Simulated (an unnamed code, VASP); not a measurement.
**Cross-check of Ca (fcc) between VASP and the unnamed code**

Wanted: the spread between two codes on one cell, functional and k mesh. The cell is taken from a series of runs on this material, whose earlier steps may have relaxed, scaled, displaced or heated it; both programs get it as it stands.

Method: plane waves, with VASP 6.6.1 beside it; r2SCANh with an exact-exchange share of 0.1, in the unnamed code.

### 1. The structure

The structure is cubic, space group Fm-3m (No. 225). Conventional cell: a = 5.568 Å, b = 5.568 Å, c = 5.568 Å, α = 90.00°, β = 90.00°, γ = 90.00°. Nearest to Ca lie 12 Ca at 3.94 Å.

Structure file:

```cif
data_structure
_symmetry_space_group_name_H-M 'Fm-3m'
_symmetry_Int_Tables_number 225
_cell_length_a 5.5679
_cell_length_b 5.5679
_cell_length_c 5.5679
_cell_angle_alpha 90.000
_cell_angle_beta 90.000
_cell_angle_gamma 90.000
_cell_volume 172.61
loop_
_atom_site_label
_atom_site_type_symbol
_atom_site_symmetry_multiplicity
_atom_site_Wyckoff_symbol
_atom_site_fract_x
_atom_site_fract_y
_atom_site_fract_z
_atom_site_occupancy
Ca1 Ca 4 a 0.00000 0.00000 0.00000 1
```

### 2. The unnamed code: single point, r2SCANh with an exact-exchange share of 0.1

The unnamed code runs on its PAW soft_1 files.

A single point takes one fixed geometry, so differences don't come from the geometry; what else differs is listed under the comparison.

The input, input.yaml:

```yaml
crystal:
  lattice:
    - [0.0, 2.783956839, 2.783956839]
    - [2.783956839, 0.0, 2.783956839]
    - [2.783956839, 2.783956839, 0.0]
  atoms:
    - { symbol: Ca, position: [0.0, 0.0, 0.0] }
basis:
  ecutwfc: 500
  xc_grid: 2
hamiltonian:
  xc: r2scanh
  pseudopotentials: { kind: paw, paw: { folder: soft_1 } }
kpoints:
  mp_grid: { grid: [7, 7, 7] }
scf:
  occupations: { method: fermi_dirac, width: 0.05 }
  max_iter: 150
output:
  forces: true
  stress: true
checkpoint:
  write: "../Ca.r2scanh.run"
  compress: false
  write_wavefunctions: false
  write_every: 100000
```

Run with:

```console
> dft run input.yaml --threads 8 --pin off --max-ram 13189MiB --backend cpu --events-out ev --progress --plain --runs-dir out
```

Numbers of over 12 decimals in the logs are rounded to 6 here.

What it wrote:

```text
Warning: output.stress: scf.convergence.dr2_threshold = 1e-7 eV (the SCF's general default) is looser than the 1e-10 eV advised for a printed stress (1e-10 eV for each atom of the cell: 1). What an SCF threshold leaves in a stress goes as its square root, and in the free energy as the threshold itself, and one threshold admits the most on a small cell: [figures from the program's tests cut] Set scf.convergence.dr2_threshold to 1e-10 eV or tighter. The threshold is an SCF's pass mark: one that does not reach it within its budget of iterations ends unconverged, or closes short of it on a stop that the run arms, and scf.convergence.dr2_threshold's page says what that costs each kind of run
Warning: output.stress: scf.exx.energy_threshold = 1e-6 eV is looser than the 1e-8 eV advised for a stress under a hybrid functional (1e-8 eV for each atom of the cell: 1). Every SCF of the exchange loop can meet its threshold on dr2 while the loop round them stops early: no threshold on dr2 bounds what that leaves in the stress. Set scf.exx.energy_threshold to 1e-8 eV or tighter. The threshold is the loop's pass mark: a loop that does not reach it within its budget of cycles ends unconverged, and scf.exx.energy_threshold's page has the law
Engine: dft, x86_64-unknown-linux-gnu
Pseudopotentials: kind: paw
Pseudopotential: Ca, paw, valence charge 10, recommended cutoff 500 eV (meta_gga), soft_1/Ca.paw
Functional definition: r2SCANh
  parameter a = 0.1
  parameter k0 = 0.174
  parameter k1 = 0.065
  parameter a1 = 4.9479
  exchange = (1 - a)*r2scan_x(k0 = k0, k1 = k1, a1 = a1) + a*exact_x
  correlation = r2scan_c
Crystal: 1 atoms, lattice volume = 43.154 Å³
Basis set: ecut = 500 eV, 1067 PW (Γ), exchange–correlation on 60×60×60 points (8 copies of the dense FFT grid, shifted against one another)
Bands: 9, of which v1, the nominal top of the filled ones, is band 5 counted from 1 (4 counted from 0)
Symmetry: 48 space group operations
Space group: Fm-3m (ITA 225), of the structure as read, at distance tolerance 3.5e-5 Å
k-points: 20 of 343
Non-local potential: Ca, projectors of the file, l = 0: 3, l = 1: 2, l = 2: 2
PAW form: soft (Blöchl's): semilocal exchange-correlation on the pseudo side does not see the compensation charge
PAW frozen core: Ca, regenerated for the run's functional, and the local potential with it (the file was generated under x = pbe(κ = 0.804, μ = 0.219515), c = pbe(β = 0.066725))
PAW one-centre angular grid: Ca, 302 points (default); XC on 160 Gauss nodes
Initial density: superposition of atomic densities (chi_scale 0.1, normalization cell)
Initial wavefunctions: pseudopotential atomic-orbital guess
Functional: x = r2scan, c = r2scan; τ floored in thin density (d = 2e-4 eV/Å³), warm-up for x = 0.9 r2scan + 0.1 exact, c = r2scan; τ floored in thin density (d = 2e-4 eV/Å³)
iter 1 solved again at ethr=2.32e-4 eV; its pass at ethr=1.00e-1 eV (dr2=2.32e-2 eV) is discarded
SCF iter   1: F=—  HF=-1821.626146 eV  |F-HF|=—  |Δ(HF+E_count)|=         —  Δρ=8.37e-3  dr2=2.46e-2  dr2_τ=1.11e-3  ethr=2.32e-4  ⟨swp⟩=7.8  Hψ=1415  notcnv=0
preconditioner: auto → none  [insulator: Δε(μ)=0.241 eV  Ē_g=3.937 eV  σ=0.050 eV  W_gap=0.83  n_scr=8 (ndim 8)  ℏωp=8.0 eV  f_vac=0.000  D(μ)=0.61/eV (n_scr^D=0)]
SCF iter   2: F=—  HF=-1821.677932 eV  |F-HF|=—  |Δ(HF+E_count)|=   5.18e-2  Δρ=4.68e-3  dr2=7.66e-3  dr2_τ=5.84e-4  ethr=2.32e-4  ⟨swp⟩=3.0  Hψ=415  notcnv=0
iter 3 solved again at ethr=1.41e-6 eV; its pass at ethr=7.66e-5 eV (dr2=1.41e-4 eV) is discarded
SCF iter   3: F=—  HF=-1821.685030 eV  |F-HF|=—  |Δ(HF+E_count)|=   7.10e-3  Δρ=5.70e-4  dr2=1.83e-4  dr2_τ=2.25e-5  ethr=1.41e-6  ⟨swp⟩=4.0  Hψ=823  notcnv=0  defer=1
eigensolver tolerance schedule calibrated: the retry pair's looser diagonalisation under-reported the residual by θ = 0.23 (0.13/decade); ethr = c·dr2/N_el runs at the constant in force after the calibration composes with the one it found (an armed cap, an earlier calibration), c = 5.8e-2
SCF iter   4: F=—  HF=-1821.685066 eV  |F-HF|=—  |Δ(HF+E_count)|=   3.53e-5  Δρ=1.35e-4  dr2=1.29e-5  dr2_τ=1.23e-6  ethr=1.05e-6  ⟨swp⟩=3.9  Hψ=392  notcnv=0
SCF iter   5: F=—  HF=-1821.685072 eV  |F-HF|=—  |Δ(HF+E_count)|=   6.39e-6  Δρ=3.66e-5  dr2=5.28e-7  dr2_τ=5.14e-8  ethr=7.44e-8  ⟨swp⟩=4.3  Hψ=421  notcnv=0
SCF iter   6: F=—  HF=-1821.685072 eV  |F-HF|=—  |Δ(HF+E_count)|=   4.76e-7  Δρ=1.05e-5  dr2=5.54e-8  dr2_τ=2.32e-9  ethr=3.03e-9  ⟨swp⟩=3.8  Hψ=380  notcnv=0
SCF iter   7: F=-1821.685072 eV  HF=-1821.685072 eV  |F-HF|=6.71e-11  |Δ(HF+E_count)|=   4.00e-8  Δρ=4.67e-7  dr2=6.51e-11  dr2_τ=2.52e-11  ethr=3.19e-10  ⟨swp⟩=4.3  Hψ=398  notcnv=0
SCF 1 converged in 7 iterations: F = -1821.685072 eV  dr2 = 6.51e-11
  greatest PAW one-centre occupation: 0.995 electrons in one spin orbital (limit 2), on the Ca atom at site 0 (counted from 0), in its partial waves of l = 0
Initial density: handed on by an earlier stage of this run
Initial wavefunctions: those handed on with the density
Functional: x = 0.9 r2scan + 0.1 exact, c = r2scan; τ floored in thin density (d = 2e-4 eV/Å³)
Frozen-core exchange: fock
iter 1 solved again at ethr=7.74e-7 eV; its pass at ethr=1.00e-1 eV (dr2=1.35e-4 eV) is discarded
SCF iter   1: F=—  HF=-1821.599237 eV  |F-HF|=—  |Δ(HF+E_count)|=         —  Δρ=1.02e-3  dr2=7.21e-4  dr2_τ=2.52e-5  ethr=7.74e-7  ⟨swp⟩=7.4  Hψ=1129  notcnv=0
eigensolver tolerance schedule calibrated: the retry pair's looser diagonalisation under-reported the residual by θ = 0.79 (0.16/decade); ethr = c·dr2/N_el runs at the constant in force after the calibration composes with the one it found (an armed cap, an earlier calibration), c = 4.1e-2
preconditioner: auto → none  [insulator: Δε(μ)=0.429 eV  Ē_g=4.507 eV  σ=0.050 eV  W_gap=0.97  n_scr=8 (ndim 8)  ℏωp=8.0 eV  f_vac=0.000  D(μ)=0.11/eV (n_scr^D=0)]
SCF iter   2: F=—  HF=-1821.598931 eV  |F-HF|=—  |Δ(HF+E_count)|=   3.06e-4  Δρ=4.88e-4  dr2=1.14e-4  dr2_τ=9.82e-6  ethr=7.74e-7  ⟨swp⟩=3.8  Hψ=536  notcnv=0
SCF iter   3: F=—  HF=-1821.599592 eV  |F-HF|=—  |Δ(HF+E_count)|=   6.60e-4  Δρ=1.93e-4  dr2=1.60e-5  dr2_τ=1.35e-7  ethr=3.09e-7  ⟨swp⟩=4.2  Hψ=419  notcnv=0
SCF iter   4: F=—  HF=-1821.599588 eV  |F-HF|=—  |Δ(HF+E_count)|=   3.28e-6  Δρ=5.41e-5  dr2=1.14e-6  dr2_τ=1.17e-7  ethr=6.38e-8  ⟨swp⟩=3.4  Hψ=402  notcnv=0
SCF iter   5: F=-1821.599597 eV  HF=-1821.599597 eV  |F-HF|=3.41e-9  |Δ(HF+E_count)|=   8.32e-6  Δρ=1.16e-5  dr2=6.23e-8  dr2_τ=2.57e-9  ethr=2.93e-9  ⟨swp⟩=4.5  Hψ=557  notcnv=0  defer=1
SCF 2 converged in 5 iterations: F = -1821.599597 eV  dr2 = 6.23e-8
  greatest PAW one-centre occupation: 0.996 electrons in one spin orbital (limit 2), on the Ca atom at site 0 (counted from 0), in its partial waves of l = 0
hybrid outer 1: dexx = +7.557e-4 eV, tail = 4.01e-7 eV
Frozen-core exchange: fock
SCF iter   1: F=—  HF=-1821.599601 eV  |F-HF|=—  |Δ(HF+E_count)|=         —  Δρ=1.19e-5  dr2=8.41e-8  dr2_τ=5.09e-9  ethr=2.01e-8  ⟨swp⟩=6.5  Hψ=551  notcnv=0
preconditioner: auto → none  [insulator: Δε(μ)=0.451 eV  Ē_g=4.490 eV  σ=0.050 eV  W_gap=0.98  n_scr=8 (ndim 8)  ℏωp=8.0 eV  f_vac=0.000  D(μ)=0.09/eV (n_scr^D=0)]
SCF iter   2: F=-1821.599601 eV  HF=-1821.599601 eV  |F-HF|=1.86e-10  |Δ(HF+E_count)|=   1.60e-8  Δρ=2.23e-6  dr2=3.19e-9  dr2_τ=7.38e-11  ethr=4.77e-10  ⟨swp⟩=3.4  Hψ=377  notcnv=0
SCF 3 converged in 2 iterations: F = -1821.599601 eV  dr2 = 3.19e-9
  Residual-converged pass: ⟨swp⟩=3.4  Hψ=363  notcnv=0  max |occ|·‖R‖ = 2.4e-6 eV (tolerance 2.4e-6 eV)  dr2=3.17e-9  dr2_τ=7.64e-11  dr2_onsite=1.98e-10  max |Δocc| = 3.2e-11
hybrid outer 2: dexx = +3.530e-9 eV, tail = 6.94e-9 eV, Δε = 4.98e-4 eV (about 8.21e-5 eV left of the loop's levels)
hybrid SCF converged: 2 outer / 7 inner (+7 warm-up), last move |dexx| = 3.53e-9 eV, tail = 6.94e-9 eV
Stability not checked: this state was not tested for a lower state beside it, because the functional holds exact exchange (a hybrid, or Hartree-Fock), whose exchange loop this test does not read (fock_operator; see scf.lower_state_search)
Free energy (F): -1821.599601 eV
Frozen-core exchange: fock
Harris-Foulkes:  -1821.599601 eV  (|F-HF|=1.86e-10)
Internal energy: -1821.598235 eV  (E = F + TS)
E sigma→0 (E₀):  -1821.598918 eV
Entropy (-TS):   -0.001367 eV (-1.367 meV/atom)
Fermi energy:    4.873783 eV
--- Per-component energies (eV) ---
  E_band       = -194.350695
  E_kinetic    = 250.692578
  E_local      = -854.949012  (includes V_loc(G=0)·N_el)
  E_nonlocal   = 89.738932
  E_hartree    = 282.131419
  E_xc         = -113.296170
  E_vxc        = -159.218437  (∫ρ·V_xc dr)
  E_exx        = -12.735928  (= α·E_x^exact, valence–valence)
  E_paw        = -870.066025  (= ΣΔE_a)
  E_vpaw       = -68.550166  (= ΣTr[D̂ρ^β])
  E_aug_tail   = -0.000004  (compensation charges beyond the density's cutoff)
  E_vtau       = 9.143656  (kinetic-family band-sum trace: ∫τ·v_τ [+ j·A + Jᵃ·Aᵃ] dr)
  E_ewald      = -592.864691
  E_core_change = -0.249335  (= ΣΔE_core)
  E_smearing   = -0.001367  (= −TS)
  E_closure    = 0.000000  (closes the sum)
  Σ components = -1821.599601   (vs F -1821.599601, Δ=2.27e-13)
--- Forces (eV/Å), atoms counted from 1 ---
  atom   1  Ca     0.00000000    -0.00000000     0.00000000
  max |Σ_I F_I| component: 7.89e-30 eV/Å
--- Stress (GPa, compression-positive) ---
        0.214939      -0.000000      -0.000000
        0.000000       0.214939       0.000000
       -0.000000       0.000000       0.214939
  P = ⅓ Tr σ = 0.2149 GPa (2.149 kbar)
--- Band table (eV; the first three rows and the last of 20) ---
  k-point 0: bands = ["-40.3995", "-19.9415", "-19.9415", "-19.9415", "0.1434", "7.9699", "7.9699"]
  k-point 1: bands = ["-40.3971", "-19.9679", "-19.9450", "-19.9450", "0.5193", "7.5371", "8.0841"]
  k-point 2: bands = ["-40.3916", "-20.0261", "-19.9529", "-19.9529", "1.5931", "6.5354", "8.0516"]
  k-point 19: bands = ["-40.3827", "-20.0355", "-20.0275", "-19.9855", "5.0887", "5.7849", "5.8554"]
  guard bands above this table: 2 of the run's 9 bands. The solve was not asked for them (output.publish_guard_bands: true or output.eigenvalues: true publishes all)
```

It took 5.2 s on 8 threads of Intel Xeon at 2.60GHz (Ice Lake), shared host; peak memory 1.3 GiB.

The run ends at a pressure of 0.21 GPa.

### 3. VASP: single point, r2SCANh with an exact-exchange share of 0.1

The same cell, functional, mesh and smearing now go to VASP, with its own data sets.

Lines of VASP's logs that name or quote its potential files are left out.

The run reads the wave functions of an earlier VASP run, which isn't shown here.

The input, INCAR:

```
SYSTEM = Ca
PREC = Accurate
ENCUT = 400
EDIFF = 1E-06
NELM = 100
ISMEAR = -1
SIGMA = 0.05
LREAL = .FALSE.
ALGO = Normal
LHFCALC = .TRUE.
AEXX = 0.1
METAGGA = R2SCAN
LASPH = .TRUE.
NBANDS = 11
PRECFOCK = Fast
LORBIT = 11
LWAVE = .FALSE.
LCHARG = .FALSE.
KPAR = 8
ISIF = 2
```

The input, POSCAR:

```
Ca
1.0
    0.0000000000      2.7839568390      2.7839568390
    2.7839568390      0.0000000000      2.7839568390
    2.7839568390      2.7839568390      0.0000000000
Ca
1
Direct
    0.0000000000      0.0000000000      0.0000000000
```

The input, KPOINTS:

```
Automatic mesh
0
Gamma
7 7 7
0 0 0
```

Potentials, in the order of the species: Ca_sv (PBE family, release 64).

Run with:

```console
> mpirun -np 8 vasp_std
```

What it wrote:

```text
[banner, memory and clock lines left out]
running    8 mpi-ranks, on    1 nodes
 distrk:  each k-point on    1 cores,    8 groups
 distr:  one band on    1 cores,    1 groups

 POSCAR found type information on POSCAR Ca
 POSCAR found :  1 types and       1 ions
|                                                                             |
|           W    W    AA    RRRRR   N    N  II  N    N   GGGG   !!!           |
|           W    W   A  A   R    R  NN   N  II  NN   N  G    G  !!!           |
|           W    W  A    A  R    R  N N  N  II  N N  N  G       !!!           |
|           W WW W  AAAAAA  RRRRR   N  N N  II  N  N N  G  GGG   !            |
|           WW  WW  A    A  R   R   N   NN  II  N   NN  G    G                |
|           W    W  A    A  R    R  N    N  II  N    N   GGGG   !!!           |
|                                                                             |
|     For optimal performance we recommend to set                             |
|       NCORE = 2 up to number-of-cores-per-socket                            |
|     NCORE specifies how many cores store one orbital (NPAR=cpu/NCORE).      |
|     This setting can greatly improve the performance of VASP for DFT.       |
|     The default, NCORE=1 might be grossly inefficient on modern             |
|     multi-core architectures or massively parallel machines. Do your        |
|     Unfortunately you need to use the default for GW and RPA                |
|     calculations (for HF NCORE is supported but not extensively tested      |
|     yet).                                                                   |
|                                                                             |

|                                                                             |
|               ----> ADVICE to this user running VASP <----                  |
|                                                                             |
|     You enforced a specific xc type in the INCAR file but a different       |
|     [... a line on the potential file left out ...]
|     I HOPE YOU KNOW WHAT YOU ARE DOING!                                     |
|                                                                             |

 LDA part: xc-table for (None), standard interpolation
 found WAVECAR, reading the header
 POSCAR, INCAR and KPOINTS ok, starting setup
 FFT: planning ... GRIDC
 FFT: planning ... GRID_SOFT
 FFT: planning ... GRID
 reading WAVECAR
 the WAVECAR file was read successfully
 initial charge from wavefunction
 entering main loop
       N       E                     dE             d eps       ncg     rms          rms(c)
DAV:   1    -0.649415716517E+01   -0.64942E+01   -0.30032E-01   536   0.383E+00    0.338E-01
DAV:   2    -0.649687508390E+01   -0.27179E-02   -0.97406E-03   521   0.738E-01    0.237E-01
DAV:   3    -0.649645931392E+01    0.41577E-03   -0.11342E-03   561   0.319E-01    0.138E-01
DAV:   4    -0.649633602225E+01    0.12329E-03   -0.30312E-04   588   0.168E-01    0.799E-02
DAV:   5    -0.649630373198E+01    0.32290E-04   -0.80658E-05   575   0.835E-02    0.475E-02
DAV:   6    -0.649629402568E+01    0.97063E-05   -0.24209E-05   597   0.437E-02    0.288E-02
DAV:   7    -0.649629075534E+01    0.32703E-05   -0.77253E-06   577   0.236E-02    0.178E-02
DAV:   8    -0.649628959887E+01    0.11565E-05   -0.27249E-06   566   0.137E-02    0.111E-02
DAV:   9    -0.649628921381E+01    0.38507E-06   -0.10088E-06   451   0.815E-03
   1 F= -.64962892E+01 E0= -.64957225E+01  d E =-.113347E-02
```

From OUTCAR (step 3):

```text
ion  position               nearest neighbor table
   1  0.000  0.000  0.000-

  LATTYP: Found a face centered cubic cell.
 ALAT       =     5.5679136780

 Subroutine GETGRP returns: Found 48 space group operations
 (whereof 48 operations were pure point group operations)

The static configuration has the point symmetry O_h .

 Found     20 irreducible k-points:

   k-points           NKPTS =     20   k-points in BZ     NKDIM =    343   number of bands    NBANDS=     11

   dimension x,y,z NGX =    28 NGY =   28 NGZ =   28
   dimension x,y,z NGXF=    56 NGYF=   56 NGZF=   56

   ENCUT  =  400.0 eV  29.40 Ry    5.42 a.u.   6.42  6.42  6.42*2*pi/ulx,y,z

   NELECT =      10.0000    total number of electrons

 k-points in reciprocal lattice and weights: Automatic mesh
   0.00000000  0.00000000  0.00000000       0.003
   0.14285714  0.00000000  0.00000000       0.023
   0.28571429  0.00000000  0.00000000       0.023
   0.42857143  0.00000000  0.00000000       0.023
   0.14285714  0.14285714  0.00000000       0.017
   0.28571429  0.14285714  0.00000000       0.070
   0.42857143  0.14285714  0.00000000       0.070
  -0.42857143  0.14285714  0.00000000       0.070
  -0.28571429  0.14285714  0.00000000       0.070
[...]
-0.42857143  0.42857143  0.14285714       0.070
  -0.28571429  0.42857143  0.14285714       0.070

  exchange ACFDT corr.  =         0.00000000  see jH, gK, PRB 81, 115126

 average (electrostatic) potential at core
       1 -50.3467

 E-fermi :   1.9512

 k-point     1 :       0.0000    0.0000    0.0000
  band No.  band energies     occupation
      1     -43.3045      2.00000
      2     -22.8551      2.00000
      3     -22.8551      2.00000
      4     -22.8550      2.00000
      5      -2.7845      2.00000
      6       5.0561      0.00000
      7       5.0561      0.00000
      8       5.0561      0.00000
      9       6.2142      0.00000
     10       6.2142      0.00000
    ...

 k-point     2 :       0.1429    0.0000    0.0000
  band No.  band energies     occupation
      1     -43.3021      2.00000
      2     -22.8815      2.00000
      3     -22.8586      2.00000
      4     -22.8585      2.00000
      5      -2.4054      2.00000
      6       4.6213      0.00000
      7       5.1705      0.00000
      8       5.1705      0.00000
      9       6.1151      0.00000
     10       6.1151      0.00000
    ...

 k-point     3 :       0.2857    0.0000    0.0000
  band No.  band energies     occupation
      1     -43.2965      2.00000
      2     -22.9402      2.00000
      3     -22.8665      2.00000
      4     -22.8664      2.00000
      5      -1.3319      2.00000
      6       3.6144      0.00000
      7       5.1374      0.00000
      8       5.1375      0.00000
      9       6.3284      0.00000
     10       6.3285      0.00000
    ...

  Total        0.0702021      0.0702021      0.0702021      0.0000000     -0.0000000     -0.0000000
  in kB        2.6064145      2.6064145      2.6064145      0.0000000     -0.0000000     -0.0000000
  external PRESSURE =       2.6064145 kB  Pullay stress =       0.0000000 kB

  energy-cutoff  :      400.00
  volume of cell :       43.15
      direct lattice vectors                 reciprocal lattice vectors
     0.000000000  2.783956839  2.783956839    -0.179600486  0.179600486  0.179600486
     2.783956839  0.000000000  2.783956839     0.179600486 -0.179600486  0.179600486
     2.783956839  2.783956839  0.000000000     0.179600486  0.179600486 -0.179600486

 POSITION                                       TOTAL-FORCE (eV/Angst)
 -----------------------------------------------------------------------------------
      0.00000      0.00000      0.00000         0.000000      0.000000      0.000000
 -----------------------------------------------------------------------------------
    total drift:                               -0.000000      0.000000      0.000000

  FREE ENERGIE OF THE ION-ELECTRON SYSTEM (eV)
  ---------------------------------------------------
  free  energy   TOTEN  =        -6.4962892138 eV

  energy  without entropy=       -6.4951557471  energy(sigma->0) =       -6.49572248

 total charge
# of ion       s       p       d       tot
------------------------------------------
    1        2.073   5.842   0.119   8.035

[... 3 further parts left out ...]
```

The k-mesh is coarse for a metal. The PAW data sets were made with PBE, which is usual practice but a small mismatch for other functionals.

### 4. Side by side

Known differences besides the potentials themselves: exact exchange at q = 0 is treated differently, which shows on coarse meshes; VASP keeps PBE cores, the unnamed code makes them for the functional; the cutoff is 500 eV in the unnamed code and 400 eV in VASP; VASP takes a coarser grid for exact exchange (PRECFOCK = Fast); in our runs with r2SCAN, forces from VASP's data set Ca_sv part from the unnamed code's all-electron ones, so neither program is the reference here. Total energies have different zeros and are not compared.

Both answers:

| quantity | unnamed code | VASP | difference |
| --- | --- | --- | --- |
| pressure (GPa) | 0.21 | 0.26 | -0.05 |

### 5. What came out

```
difference in pressure (single point, r2SCANh with an exact-exchange share of 0.1) : -0.046 GPa
```

The difference in pressure is -0.046 GPa (single point, r2SCANh with an exact-exchange share of 0.1), within the 1 GPa picked in this series as the mark of a large difference. Such differences can come from data sets, numerical settings and the points named under the comparisons, not from the functional's error against experiment.

[Lines on the potential files, build, host, timing and source positions are cut from VASP's logs without a mark.]

[Logs are printed without paths, hosts, clocks, repeated set-up lines and the standing remarks that a program may print on its own settings, such as how far it seeks lower states.]

[Hosts, paths, dates, database ids (printed as entryN), source tags and the programs' standing remarks are cut or masked in the printed files.]

[VASP runs that did not converge can be left out without a line of their own.]
